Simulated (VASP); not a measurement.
# TiRh (P4/mmm) in VASP: single point with r2SCAN

Aim: the single point of TiRh with r2SCAN.

All numbers are computed with VASP 6.6.1; they aren't measurements. Logs are shortened: lines on timing, memory, paths and dates and some standing lists are left out, and cuts for length are marked.

### Step 1. The cell of the first run

It takes space group P4/mmm (No. 123, tetragonal). Conventional cell: a = 2.919 Å, b = 2.919 Å, c = 3.350 Å, α = 90.00°, β = 90.00°, γ = 90.00°. Ti (site symmetry 4/mmm) has 8 Rh at 2.66 Å and 6 Ti at 2.92 to 3.35 Å within 3.5 Å. Within 3.5 Å of Rh (site symmetry 4/mmm) lie 8 Ti at 2.66 Å and 6 Rh at 2.92 to 3.35 Å.

### Step 2. Single point, r2SCAN (14.27 Å³/atom)

The input, POSCAR:

```
TiRh
1.0
    2.9191834044      0.0000000000      0.0000000000
    0.0000000000      2.9191834044      0.0000000000
    0.0000000000      0.0000000000      3.3500003761
Ti Rh
1 1
Direct
    0.5000000000      0.5000000000      0.5000000000
    0.0000000000      0.0000000000      0.0000000000
```

The input, INCAR.step1:

```
ALGO = Normal
EDIFF = 1E-5
ENCUT = 680
GGA = PE
GGA_COMPAT = F
ISMEAR = 0
LASPH = T
LCHARG = F
LREAL = F
LWAVE = T
NBANDS = 22
NELM = 120
PREC = Accurate
SIGMA = 0.1
```

The input, INCAR.step2:

```
ALGO = Normal
EDIFF = 1E-6
ENCUT = 680
GGA_COMPAT = F
ISIF = 2
ISMEAR = 0
ISTART = 1
LASPH = T
LCHARG = T
LELF = T
LMIXTAU = T
LREAL = F
LVHAR = T
LWAVE = F
METAGGA = R2SCAN
NBANDS = 22
NELM = 120
PREC = Accurate
SIGMA = 0.1
```

The input, KPOINTS:

```
k-points
0
Gamma
  14 14 12
```

Potentials or basis: VASP PAW PBE potentials, release 64 (Ti_sv, Rh_sv_GW).

The run is started by

```sh
$ cat potpaw_PBE.64/Ti_sv/POTCAR potpaw_PBE.64/Rh_sv_GW/POTCAR > POTCAR
$ cp INCAR.step1 INCAR
$ mpirun -np 1 vasp_std > vasp.out
$ cp INCAR.step2 INCAR
$ mpirun -np 1 vasp_std > vasp.out
```

OUTCAR:

```text
EDIFF = 1E-6
   ENCUT = 680
   ISIF = 2
   ISMEAR = 0
   ISTART = 1
   LASPH = T
   LREAL = F
   METAGGA = R2SCAN
   NELM = 120
   PREC = Accurate

 ion  position               nearest neighbor table
   1  0.500  0.500  0.500-   2 2.66   2 2.66   2 2.66   2 2.66   2 2.66   2 2.66   2 2.66   2 2.66

   2  0.000  0.000  0.000-   1 2.66   1 2.66   1 2.66   1 2.66   1 2.66   1 2.66   1 2.66   1 2.66

  LATTYP: Found a simple tetragonal cell.
 ALAT       =     2.9191834044
 C/A-ratio  =     1.1475813308

  Lattice vectors:

 A1 = (   2.9191834044,   0.0000000000,   0.0000000000)
 A2 = (   0.0000000000,   2.9191834044,   0.0000000000)
 A3 = (   0.0000000000,   0.0000000000,   3.3500003761)

Analysis of symmetry for initial positions (statically):
=====================================================================
 Subroutine PRICEL returns:
 Original cell was already a primitive cell.

 Routine SETGRP: Setting up the symmetry group for a
 simple tetragonal supercell.

 Subroutine GETGRP returns: Found 16 space group operations
 (whereof 16 operations were pure point group operations)
 out of a pool of 16 trial point group operations.

The static configuration has the point symmetry D_4h.

Analysis of symmetry for dynamics (positions and initial velocities):
=====================================================================
 Subroutine PRICEL returns:
 Original cell was already a primitive cell.

 Routine SETGRP: Setting up the symmetry group for a
 simple tetragonal supercell.

 Subroutine GETGRP returns: Found 16 space group operations
 (whereof 16 operations were pure point group operations)
 out of a pool of 16 trial point group operations.

The dynamic configuration has the point symmetry D_4h.

 Subroutine INISYM returns: Found 16 space group operations
 (whereof 16 operations are pure point group operations),
 and found     1 'primitive' translations

----------------------------------------------------------------------------------------

                                     Primitive cell

  volume of cell :      28.5475

  direct lattice vectors                    reciprocal lattice vectors
     2.919183404  0.000000000  0.000000000     0.342561553  0.000000000  0.000000000
     0.000000000  2.919183404  0.000000000     0.000000000  0.342561553  0.000000000
     0.000000000  0.000000000  3.350000376     0.000000000  0.000000000  0.298507429

  length of vectors
     2.919183404  2.919183404  3.350000376     0.342561553  0.342561553  0.298507429

  position of ions in fractional coordinates (direct lattice)
     0.500000000  0.500000000  0.500000000
     0.000000000  0.000000000  0.000000000

  ion indices of the primitive-cell ions
   primitive index   ion index
                 1           1
                 2           2

----------------------------------------------------------------------------------------

 KPOINTS: k-points

Automatic generation of k-mesh.
 Grid dimensions read from file:
 generate k-points for:   14   14   12

 Generating k-lattice:

  Cartesian coordinates                     Fractional coordinates (reciprocal lattice)
     0.024468682  0.000000000  0.000000000     0.071428571  0.000000000  0.000000000
     0.000000000  0.024468682  0.000000000     0.000000000  0.071428571  0.000000000
     0.000000000  0.000000000  0.024875619     0.000000000  0.000000000  0.083333333

  Length of vectors
     0.024468682  0.024468682  0.024875619

  Shift w.r.t. Gamma in fractional coordinates (k-lattice)
     0.000000000  0.000000000  0.000000000

 Subroutine IBZKPT returns following result:
 ===========================================

 Found    252 irreducible k-points:

 Following reciprocal coordinates:
            Coordinates               Weight
  0.000000  0.000000  0.000000      1.000000
  0.071429  0.000000  0.000000      4.000000
  0.142857  0.000000  0.000000      4.000000
  0.214286  0.000000  0.000000      4.000000
  0.285714  0.000000  0.000000      4.000000
  0.357143  0.000000  0.000000      4.000000
[... 16 lines left out ...]
  0.285714  0.214286  0.000000      8.000000
  0.357143  0.214286  0.000000      8.000000
 [... further k-points ...]
   k-points           NKPTS =    252   k-points in BZ     NKDIM =    252   number of bands    NBANDS=     22
   number of dos      NEDOS =    301   number of ions     NIONS =      2
   total plane-waves  NPLWV =  21952
   dimension x,y,z NGX =    28 NGY =   28 NGZ =   28
   dimension x,y,z NGXF=    56 NGYF=   56 NGZF=   56
   ions per type =               1   1
   NGX,Y,Z   is equivalent  to a cutoff of  15.95, 15.95, 13.90 a.u.
   NGXF,Y,Z  is equivalent  to a cutoff of  31.89, 31.89, 27.79 a.u.
 SYSTEM =  unknown system
   PREC   = accura    normal or accurate (medium, high low for compatibility)
   ISTART =      1    job   : 0-new  1-cont  2-samecut
   ICHARG =      0    charge: 1-file 2-atom 10-const
   ISPIN  =      1    spin polarized calculation?
   LNONCOLLINEAR =      F non collinear calculations
   LSORBIT =      F    spin-orbit coupling
   LASPH  =      T    aspherical Exc in radial PAW
   ENCUT  =  680.0 eV  49.98 Ry    7.07 a.u.   6.21  6.21  7.12*2*pi/ulx,y,z
   NELM   =    120;   NELMIN=  2; NELMDL=  0     # of ELM steps
   EDIFF  = 0.1E-05   stopping-criterion for ELM
   LREAL  =      F    real-space projection
   EDIFFG = 0.1E-04   stopping-criterion for IOM
   NSW    =      0    number of steps for IOM
   IBRION =     -1    ionic relax: 0-MD 1-quasi-New 2-CG
   NFREE  =      0    steps in history (QN), initial steepest desc. (CG)
   ISIF   =      2    stress and relaxation
   ISYM   =      2    0-nonsym 1-usesym 2-fastsym
   POTIM  = 0.5000    time-step for ionic-motion
   TEBEG  =    0.0;   TEEND  =   0.0 temperature during run
   PSTRESS=    0.0 pullay stress
   NELECT =      29.0000    total number of electrons
   NUPDOWN=      -1.0000    fix difference up-down
   EMIN   =  10.00;   EMAX   =-10.00  energy-range for DOS
   EFERMI =   0.00;   METHOD = LEGACY
   ISMEAR =     0;   SIGMA  =   0.10  broadening in eV -4-tet -1-fermi 0-gaus
   EFERMI_NEDOS =   21; number of points for ismear=-14 and -15
   IALGO  =     38    algorithm
   IMIX   =      4    mixing-type and parameters
     AMIX     =   0.40;   BMIX     =  1.00
     AMIX_MAG =   1.60;   BMIX_MAG =  1.00
  volume/ion in A,a.u.               =      14.27        96.32
  Fermi-wavevector in a.u.,A,eV,Ry     =   1.645704  3.109929 36.849208  2.708340
  Thomas-Fermi vector in A             =   2.735456
   LORBIT       =      0    0 simple, 1 ext, 2 COOP (PROOUT), +10 PAW based schemes
   METAGGA = R2SCAN    functional components
   LHFCALC =     F    Hartree Fock is set to
   AEXX    =    0.0000 exact exchange contribution
   IVDW    =     0    specifies the selected vdW correction
   LEPSILON=     F    determine dielectric tensor
   LRPA    =     F    only Hartree local field effects (RPA)
 non-spin polarized calculation
 Gauss-broadening in eV      SIGMA  =   0.10
  energy-cutoff  :      680.00
  volume of cell :       28.55
 maximum number of plane-waves:      1176
 NGX is ok and might be reduce to    28
   NGX = 13   NGY = 13   NGZ = 15

 number of electron      29.0000005 magnetization

 Free energy of the ion-electron system (eV)
  ---------------------------------------------------
  ext. energy  EPLUGINS =         0.00000000
  ---------------------------------------------------
  free energy    TOTEN  =       -37.80405889 eV

  energy without entropy =      -37.78981508  energy(sigma->0) =      -37.79693699

 E-fermi :  10.9072     XC(G=0): -14.2808

 val. band max:       10.8917727028   @ k =   0.5000   0.0714   0.2500
 cond. band min:      10.9092734059   @ k =   0.4286   0.4286   0.5000
 fundamental gap:      0.0175007032
 Fermi energy:        10.9071888817

 k-point     1 :       0.0000    0.0000    0.0000
  band No.  band energies     occupation
      1     -70.4126      2.00000
      2     -48.9200      2.00000
      3     -37.4848      2.00000
      4     -37.4254      2.00000
      5     -37.4254      2.00000
      6     -24.0700      2.00000
[... 14 lines left out ...]
     21      21.8694      0.00000
     22      21.8694      0.00000

 k-point     2 :       0.0714    0.0000    0.0000
  band No.  band energies     occupation
      1     -70.4119      2.00000
      2     -48.9183      2.00000
      3     -37.4836      2.00000
      4     -37.4343      2.00000
      5     -37.4245      2.00000
      6     -24.0694      2.00000
[... 14 lines left out ...]
     21      21.3671      0.00000
     22      22.1615      0.00000

 k-point     3 :       0.1429    0.0000    0.0000
  band No.  band energies     occupation
      1     -70.4098      2.00000
      2     -48.9132      2.00000
      3     -37.4803      2.00000
      4     -37.4594      2.00000
      5     -37.4219      2.00000
      6     -24.0675      2.00000
[... 14 lines left out ...]
     21      20.1577      0.00000
     22      22.9694      0.00000

 k-point     4 :       0.2143    0.0000    0.0000
  band No.  band energies     occupation
      1     -70.4068      2.00000
      2     -48.9059      2.00000
      3     -37.4954      2.00000
      4     -37.4755      2.00000
      5     -37.4181      2.00000
      6     -24.0853      2.00000
[... 14 lines left out ...]
     21      20.4442      0.00000
     22      24.1527      0.00000

 k-point     5 :       0.2857    0.0000    0.0000
  band No.  band energies     occupation
      1     -70.4034      2.00000
      2     -48.8978      2.00000
      3     -37.5351      2.00000
      4     -37.4702      2.00000
      5     -37.4139      2.00000
      6     -24.1699      2.00000
[... 417 lines left out ...]
 k-point    22 :       0.2143    0.2143    0.0000
  band No.  band energies     occupation
      1     -70.4010      2.00000
      2     -48.8908      2.00000
      3     -37.4928      2.00000
      4     -37.4872      2.00000
      5     -37.4669      2.00000
      6     -24.0809      2.00000
[... 14 lines left out ...]
     21      21.3709      0.00000
     22      21.8811      0.00000

 k-point    23 :       0.2857    0.2143    0.0000
  band No.  band energies     occupation
      1     -70.3976      2.00000
      2     -48.8821      2.00000
      3     -37.5310      2.00000
      4     -37.4867      2.00000
      5     -37.4620      2.00000
      6     -24.1505      2.00000
[... 14 lines left out ...]
     21      21.9150      0.00000
     22      22.9413      0.00000

 k-point    24 :       0.3571    0.2143    0.0000
  band No.  band energies     occupation
      1     -70.3946      2.00000
      2     -48.8742      2.00000
      3     -37.5675      2.00000
      4     -37.4841      2.00000
      5     -37.4576      2.00000
      6     -24.2209      2.00000
[... 14 lines left out ...]
     21      22.8445      0.00000
     22      24.1959      0.00000

 [... further k-points ...]

------------------------ aborting loop because EDIFF is reached ----------------------------------------

  FORCE on cell =-STRESS in cart. coord.  units (eV):
  Direction    XX          YY          ZZ          XY          YZ          ZX
  --------------------------------------------------------------------------------------
  -------------------------------------------------------------------------------------
  Total        1.2958754      1.2958754      1.3261604      0.0000000      0.0000000     -0.0000000
  in kB       72.7287653     72.7287653     74.4284604      0.0000000      0.0000000     -0.0000000
  external PRESSURE =      73.2953303 kB  Pullay stress =       0.0000000 kB

 VOLUME and BASIS-vectors are now :
 -----------------------------------------------------------------------------
  energy-cutoff  :      680.00
  volume of cell :       28.55
      direct lattice vectors                 reciprocal lattice vectors
     2.919183404  0.000000000  0.000000000     0.342561553  0.000000000  0.000000000
     0.000000000  2.919183404  0.000000000     0.000000000  0.342561553  0.000000000
     0.000000000  0.000000000  3.350000376     0.000000000  0.000000000  0.298507429

 POSITION                                       TOTAL-FORCE (eV/Angst)
 -----------------------------------------------------------------------------------
      1.45959      1.45959      1.67500         0.000000      0.000000      0.000000
      0.00000      0.00000      0.00000         0.000000      0.000000      0.000000
 -----------------------------------------------------------------------------------
    total drift:                               -0.000000      0.000000      0.000000

  FREE ENERGIE OF THE ION-ELECTRON SYSTEM (eV)
  ---------------------------------------------------
  free  energy   TOTEN  =       -37.8040588923 eV

  energy  without entropy=      -37.7898150817  energy(sigma->0) =      -37.79693699
```

Run time: 7.4 min. Hardware: 1 thread of Intel Xeon 6975P-C (Granite Rapids), shared host; peak memory 0.41 GiB.

Results:

* Free energy: -37.8041 eV
* Pressure: 7.3 GPa
* Band gap on the k mesh: zero (an odd number of electrons rules out a gap without spin polarisation)

Levels at points of the mesh, in eV from the Fermi level:
```
           k point  band 12  band 13  band 14  band 15  band 16  band 17
(0.00, 0.00, 0.00)    -2.74    -2.74    -1.88     0.29     1.47     2.83
(0.50, 0.00, 0.00)    -3.44    -2.73    -1.91    -0.97    -0.34     0.76
(0.50, 0.50, 0.00)    -4.73    -0.31     0.92     1.59     1.59     2.38
(0.00, 0.00, 0.50)    -2.49    -2.49    -1.50    -1.41    -0.70     0.95
(0.50, 0.00, 0.50)    -3.40    -1.62     0.28     0.46     0.51     0.79
(0.50, 0.50, 0.50)    -2.32    -1.70    -1.70    -1.17    -0.28     2.53
```

Caveat: the cell stands under pressure; the PAW data sets were made with another functional, which shifts forces and pressure a little.
